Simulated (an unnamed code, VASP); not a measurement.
# Cross-check of Te2W between VASP and the unnamed code

One calculation is typed for both programs; each brings its own data sets. How far apart do they land? Of the first pair: The structure shown is the start of the unnamed-code relaxation below; VASP solves that cell, so the two are compared at the walk's first step.

Main program and level: unnamed code; plane waves, with VASP 6.6.1 beside it; PBE.

### Step 1. Starting point

The cell holds 3 atoms: 1 W and 2 Te. Its edges and angles: a = 3.577 Å, b = 6.196 Å, c = 31.131 Å, α = 90.0°, β = 90.0°, γ = 30.0°. Vacuum lies along c. The height across the vacuum is the one that the program set for its solve, not the one typed.

Structure file:

```cif
data_structure
_symmetry_space_group_name_H-M 'P 1'
_symmetry_Int_Tables_number 1
_cell_length_a 3.5771
_cell_length_b 6.1957
_cell_length_c 31.1311
_cell_angle_alpha 90.000
_cell_angle_beta 90.000
_cell_angle_gamma 30.000
_cell_volume 344.98
loop_
_atom_site_label
_atom_site_type_symbol
_atom_site_fract_x
_atom_site_fract_y
_atom_site_fract_z
_atom_site_occupancy
W1 W 0.00000 0.66667 0.31488 1
Te2 Te 0.00000 0.00000 0.37375 1
Te3 Te 0.00000 0.00000 0.25601 1
```

### Step 2. The unnamed code: relaxation, PBE

The unnamed code runs on its default PAW (the set named soft_2) files.

The two programs are compared at the cell with which this relaxation starts, whose forces are those of its first step.

Input file input.yaml:

```yaml
crystal:
  lattice:
    - [3.5771094, 0.0, 0.0]
    - [5.36566409, 3.09786761, 0.0]
    - [0.0, 0.0, 19.6051888]
  atoms:
    - { symbol: W, position: [0.0, 0.66666667, 0.5] }
    - { symbol: Te, position: [0.0, 0.0, 0.5934843] }
    - { symbol: Te, position: [0.0, 0.0, 0.4065157] }
  periodic: [true, true, false]
kpoints:
  mp_grid: { grid: [15, 15, 1] }
scf:
  occupations: { method: fermi_dirac, width: 0.05 }
hamiltonian:
  xc: pbe
  pseudopotentials: { kind: paw }
output:
  forces: true
  stress: true
relax:
  f_tol: 0.02
  max_steps: 50
  cell: {}
```

The run is started by

```
$ dft run input.yaml --threads 4 --pin off --max-ram 8192MiB --backend cpu --events-out ev --progress --plain --runs-dir out
```

Numbers of over 12 decimals in the logs are rounded to 6 here.

What it wrote:

```text
Warning: crystal.periodic: the lattice vector that does not repeat stood 0.000° off the slab's normal, 19.605 Å along it as the deck builds it. The run solves the slab on a vector along the normal, 31.131 Å long, with every atom where it was (on the deck's vector they left 15.94 Å outside them, and the widest stretch free of ions among them is 1.83 Å). A fractional position that the run reports is one of the run's ce [...]
crystal.periodic: the lattice vector that does not repeat stood 0.000° off the slab's normal, 19.605 Å along it as the deck builds it. The run solves the slab on a vector along the normal, 31.131 Å long, with every atom where it was (on the deck's vector they left 15.94 Å outside them, and the widest stretch free of ions among them is 1.83 Å). A fractional position that the run reports is one of the run's cell, which [...]
Engine: dft, aarch64-unknown-linux-gnu
Pseudopotentials: kind: paw
Pseudopotential: W, paw, valence charge 14, recommended cutoff 420 eV (normal), W.paw
Pseudopotential: Te, paw, valence charge 16, recommended cutoff 420 eV (normal), Te.paw
Functional definition: PBE
  parameter kappa = 0.804
  parameter beta = 0.066725
  exchange = pbe_x(kappa = kappa, mu = beta*pi^2/3)
  correlation = pbe_c(beta = beta)
Crystal: 3 atoms, lattice volume = 344.977 Å³
Basis set: ecut = 420 eV, 6663 PW (Γ), exchange–correlation on 48×90×432 points (8 copies of the dense FFT grid, shifted against one another)
Bands: 28, of which v1, the nominal top of the filled ones, is band 23 counted from 1 (22 counted from 0)
Symmetry: 12 space group operations
Space group: P-6m2 (ITA 187), of the structure as read, at distance tolerance 7.0e-5 Å
k-points: 27 of 225 (time reversal used)
Non-local potential: W, projectors of the file, l = 0: 3, l = 1: 2, l = 2: 2, l = 3: 1
Non-local potential: Te, projectors of the file, l = 0: 2, l = 1: 2, l = 2: 2, l = 3: 2
PAW form: soft (Blöchl's): semilocal exchange-correlation on the pseudo side does not see the compensation charge
PAW one-centre angular grid: W, 590 points (default); XC on 64 Gauss nodes
PAW one-centre angular grid: Te, 590 points (default); XC on 64 Gauss nodes
Initial density: superposition of atomic densities (neutral atoms: chi_scale 0, normalization atom), corrected by the library's trained network
Initial wavefunctions: pseudopotential atomic-orbital guess
Functional: x = pbe(κ = 0.804, μ = 0.219515), c = pbe(β = 0.066725)
SCF iter   1: F=—  HF=-24344.913818 eV  |F-HF|=—  |Δ(HF+E_count)|=         —  Δρ=2.04e-3  dr2=6.78e-3  ethr=1.77e-3  ⟨swp⟩=15.3  Hψ=5583  notcnv=0
preconditioner: auto → Resta (q_TF=auto, 1.950 Å⁻¹)  ε∞=2.3  [insulator: Δε(μ)=1.065 eV  Ē_g=7.356 eV  σ=0.050 eV  W_gap=1.00  n_scr=18 (ndim 8)  ℏωp=8.5 eV  f_vac=0.750  D(μ)=0.00/eV (n_scr^D=0)  ε∞_Penn≈2.3  vacuum switching on, ρ_ref=3.9e-3 e/Å³]
[...]
SCF iter   2: F=—  HF=-24344.868588 eV  |F-HF|=—  |Δ(HF+E_count)|=   2.21e-3  Δρ=2.46e-3  dr2=7.64e-2  ethr=1.43e-4  ⟨swp⟩=4.0  Hψ=1461  notcnv=0
SCF iter   3: F=—  HF=-24344.858939 eV  |F-HF|=—  |Δ(HF+E_count)|=   9.65e-3  Δρ=1.13e-3  dr2=3.89e-3  ethr=1.43e-4  ⟨swp⟩=3.1  Hψ=1332  notcnv=0  defer=1
SCF iter   4: F=—  HF=-24344.858226 eV  |F-HF|=—  |Δ(HF+E_count)|=   7.13e-4  Δρ=2.65e-4  dr2=2.04e-4  ethr=8.46e-6  ⟨swp⟩=3.2  Hψ=1302  notcnv=0  defer=3
SCF iter   5: F=—  HF=-24344.858262 eV  |F-HF|=—  |Δ(HF+E_count)|=   3.54e-5  Δρ=5.59e-5  dr2=1.63e-5  ethr=4.44e-7  ⟨swp⟩=3.6  Hψ=1658  notcnv=0  defer=3
SCF iter   6: F=—  HF=-24344.858262 eV  |F-HF|=—  |Δ(HF+E_count)|=   3.08e-7  Δρ=9.93e-6  dr2=4.72e-7  ethr=3.54e-8  ⟨swp⟩=2.9  Hψ=1090  notcnv=0  defer=3
SCF iter   7: F=-24344.858262 eV  HF=-24344.858262 eV  |F-HF|=1.18e-8  |Δ(HF+E_count)|=   2.20e-7  Δρ=2.27e-6  dr2=2.96e-8  ethr=6.52e-10  ⟨swp⟩=7.4  Hψ=3497  notcnv=0
SCF 2 converged in 7 iterations: F = -24344.858262 eV  dr2 = 2.96e-8
relax step   2: F+E_penalty+E_count = -24344.85826225 eV  Δ(F+E_penalty+E_count) = +6.384e-2 eV  max|allowed force component| = 1.102e0 eV/Å  Δτ_max = 0.0915 Å  P = +2.121 N/m  Ω = 342.270 Å³  energy of the carried Pulay correction = +1.247e-4 eV  fix = [c, alpha, beta]  (7 SCF iters, dr2 threshold 3.00e-7 eV, rejected (line search))
[...]
relax step   3: F+E_penalty+E_count = -24344.93382419 eV  Δ(F+E_penalty+E_count) = -1.172e-2 eV  max|allowed force component| = 3.482e-2 eV/Å  Δτ_max = 0.0166 Å  P = -0.080 N/m  Ω = 341.385 Å³  energy of the carried Pulay correction = +1.657e-4 eV  fix = [c, alpha, beta]  reactions: c -0.000 N/m  (10 SCF iters, accepted)
[...]
relax step   4: F+E_penalty+E_count = -24344.93391260 eV  Δ(F+E_penalty+E_count) = -8.841e-5 eV  max|allowed force component| = 1.497e-3 eV/Å  Δτ_max = 0.0025 Å  P = +0.002 N/m  Ω = 341.335 Å³  energy of the carried Pulay correction = +1.681e-4 eV  fix = [c, alpha, beta]  reactions: c +0.000 N/m  (5 SCF iters, dr2 threshold 7.58e-8 eV, accepted)
[...]
relax step   5: F+E_penalty+E_count = -24344.93374136 eV  Δ(F+E_penalty+E_count) = +1.712e-4 eV  max|allowed force component| = 1.552e-3 eV/Å  Δτ_max = 0.0000 Å  P = +0.003 N/m  Ω = 341.335 Å³  fix = [c, alpha, beta]  reactions: c +0.000 N/m  stress off target by 2.94e-3 N/m on what of the cell is left free  SCF on the basis re-selected at this cell (its energy is not comparable with the rows above)  (6 SCF iters)
basis re-selected at this cell: Δ(F+E_penalty+E_count) = +1.712e-4 eV, ΔP = +0.001 N/m vs the last step (what re-selecting the basis moved, of the pressure what is left beyond the Pulay correction that the steps carried, after the strain that the cell walked since its last selection, with what the two solves' SCF thresholds leave and, on support functions, any second-order correction that the steps lacked; it is no m [...]
SCF converged after 6 iterations
Free energy (F): -24344.933741 eV
Harris-Foulkes:  -24344.933741 eV  (|F-HF|=1.86e-10)
Internal energy: -24344.933741 eV  (E = F + TS)
E sigma→0 (E₀):  -24344.933741 eV
Entropy (-TS):   -0.000001 eV (-0.000 meV/atom)
Fermi energy:    -4.144393 eV
--- Per-component energies (eV) ---
  E_band       = -1405.591878
  E_kinetic    = 811.688439
  E_local      = -106844.521433  (includes V_loc(G=0)·N_el)
  E_nonlocal   = -618.346105
  E_hartree    = 53289.552402
  E_xc         = -515.122933
  E_vxc        = -446.631435  (∫ρ·V_xc dr)
  E_paw        = -17888.441978  (= ΣΔE_a)
  E_vpaw       = -886.886241  (= ΣTr[D̂ρ^β])
  E_aug_tail   = -0.000425  (compensation charges beyond the density's cutoff)
  E_ewald      = 47420.258293
  E_smearing   = -0.000001  (= −TS)
  E_closure    = 0.000000  (closes the sum)
  Σ components = -24344.933741   (vs F -24344.933741, Δ=0.00e0)
--- Forces (eV/Å), atoms counted from 1 ---
  atom   1  W     -0.00000000     0.00000000     0.00000000
  atom   2  Te     0.00000000     0.00000000     0.00155208
  atom   3  Te     0.00000000     0.00000000    -0.00155208
  max |Σ_I F_I| component: 4.16e-17 eV/Å
--- 2D stress c σ (N/m, compression-positive) ---
        0.002943       0.000000       0.000000
       -0.000000       0.002943       0.000000
        0.000000       0.000000       0.000000
  P = ½ c Tr σ = 0.0029 N/m
--- Relaxed structure (4 steps of the walk, 3 accepted, 1 SCFs on fresh bases) ---
  F+E_penalty+E_count = -24344.93374136 eV   max|allowed force component| = 1.552e-3 eV/Å   (the final SCF, on the basis selected at the relaxed cell)
  cell:  # Å, volume = 341.3346 Å³
    - [3.558177, 5.74294562483111e-9, 0.0]
    - [5.337266, 3.081472, 0.0]
    - [0.0, 0.0, 31.131109]
  atoms:
    - { symbol: W, position: [0.0, 0.666667, 0.314881] }
    - { symbol: Te, position: [0.0, -1.8503717214949378e-17, 0.373141] }
    - { symbol: Te, position: [0.0, -1.8503717214949378e-17, 0.256621] }
```

The job ended after 25 s (4 threads of Arm Neoverse V2, shared host; peak memory 0.76 GiB).

In the SCF lines HF is the Harris–Foulkes energy and dr2 the Hartree energy of the density residual, in eV; the loop may stop once dr2 is under the threshold and the program's other checks hold. Hψ counts applications of the Hamiltonian.

### Step 3. VASP: single point, PBE, start cell, pair 1

The same cell, functional, mesh and smearing now go to VASP, with its own data sets.

Lines of VASP's logs that name or quote its potential files are left out.

Input file INCAR:

```
SYSTEM = Te2W
PREC = Accurate
ENCUT = 520
EDIFF = 1E-06
NELM = 120
ISMEAR = -1
SIGMA = 0.05
LREAL = .FALSE.
ALGO = Normal
GGA = PE
NBANDS = 15
LASPH = .TRUE.
LORBIT = 11
LWAVE = .FALSE.
LCHARG = .FALSE.
ISIF = 2
LDIPOL = .TRUE.
IDIPOL = 3
DIPOL = 0.5 0.5 0.315
LVHAR = .TRUE.
GGA_COMPAT = .FALSE.
EFERMI = MIDGAP
NELMDL = -8
KPAR = 2
```

Input file POSCAR:

```
Te2W
1.0
    3.5771090000      0.0000000000      0.0000000000
    5.3656640000      3.0978680000      0.0000000000
    0.0000000000      0.0000000000     31.1311090000
W Te
1 2
Direct
    0.0000000682      0.6666665591      0.3148809765
    0.0000000000      0.0000000000      0.3737538550
    0.0000000000      0.0000000000      0.2560081300
```

Input file KPOINTS:

```
Automatic mesh
0
Gamma
15 15 1
0 0 0
```

Potentials, in the order of the species: W and Te (PBE family, release 64).

The run is started by

```
$ mpirun -np 2 vasp_std
```

What it wrote:

```text
[banner, memory and clock lines left out]
running    2 mpi-ranks, on    1 nodes
 distrk:  each k-point on    1 cores,    2 groups
 distr:  one band on    1 cores,    1 groups

 POSCAR found type information on POSCAR W Te
 POSCAR found :  2 types and       3 ions
 LDA part: xc-table for (Slater+PW92), standard interpolation
 POSCAR, INCAR and KPOINTS ok, starting setup
 FFT: planning ... GRIDC
 FFT: planning ... GRID_SOFT
 FFT: planning ... GRID
 WAVECAR not read
 entering main loop
       N       E                     dE             d eps       ncg     rms          rms(c)
DAV:   1     0.116055920293E+03    0.11606E+03   -0.51740E+03   810   0.817E+02
DAV:   2    -0.511512091293E+01   -0.12117E+03   -0.11170E+03  1307   0.135E+02
DAV:   3    -0.197621864828E+02   -0.14647E+02   -0.14305E+02  1162   0.573E+01
DAV:   4    -0.202496072812E+02   -0.48742E+00   -0.48172E+00  1084   0.134E+01
DAV:   5    -0.202652062665E+02   -0.15599E-01   -0.15595E-01  1238   0.233E+00
DAV:   6    -0.202654767607E+02   -0.27049E-03   -0.27049E-03  1175   0.245E-01
DAV:   7    -0.202654824633E+02   -0.57026E-05   -0.57026E-05  1274   0.329E-02
DAV:   8    -0.202654825505E+02   -0.87165E-07   -0.86931E-07   912   0.357E-03    0.179E+01
DAV:   9    -0.197060345133E+02    0.55945E+00   -0.21131E+00  1177   0.889E+00    0.824E+00
DAV:  10    -0.196361601243E+02    0.69874E-01   -0.15961E+00  1034   0.840E+00    0.448E+00
DAV:  11    -0.194685186568E+02    0.16764E+00   -0.28779E-01  1020   0.400E+00    0.896E-01
DAV:  12    -0.194668991920E+02    0.16195E-02   -0.72488E-02  1055   0.157E+00    0.368E-01
DAV:  13    -0.194649975933E+02    0.19016E-02   -0.43015E-03  1055   0.470E-01    0.304E-01
DAV:  14    -0.194644874286E+02    0.51016E-03   -0.75319E-04  1069   0.156E-01    0.198E-01
[...]
DAV:  19    -0.194646857459E+02   -0.12923E-03   -0.11737E-05   929   0.160E-02    0.736E-03
DAV:  20    -0.194647095348E+02   -0.23789E-04   -0.17489E-06   953   0.576E-03    0.734E-03
DAV:  21    -0.194647390449E+02   -0.29510E-04   -0.20729E-06   801   0.865E-03    0.257E-03
DAV:  22    -0.194647452292E+02   -0.61842E-05   -0.27482E-07   818   0.358E-03    0.244E-03
DAV:  23    -0.194647468304E+02   -0.16012E-05   -0.56919E-08   832   0.138E-03    0.253E-03
DAV:  24    -0.194647518364E+02   -0.50061E-05   -0.22565E-07   685   0.214E-03    0.111E-03
DAV:  25    -0.194647530025E+02   -0.11660E-05   -0.28263E-08   748   0.115E-03    0.135E-03
DAV:  26    -0.194647535067E+02   -0.50423E-06   -0.77294E-09   713   0.411E-04
   1 F= -.19464754E+02 E0= -.19464753E+02  d E =-.902590E-06
```

Hardware: 2 MPI ranks of Intel Xeon Platinum 8375C at 2.90GHz (Ice Lake), shared host.

[end of part 1 of 2]

[Lines on the potential files, build, host, timing and source positions are cut from VASP's logs without a mark.]

[Logs are printed without paths, hosts, clocks, repeated set-up lines and the standing remarks that a program may print on its own settings, such as how far it seeks lower states.]

[Hosts, paths, dates, database ids (printed as entryN), source tags and the programs' standing remarks are cut or masked in the printed files.]

[VASP runs that did not converge can be left out without a line of their own.]
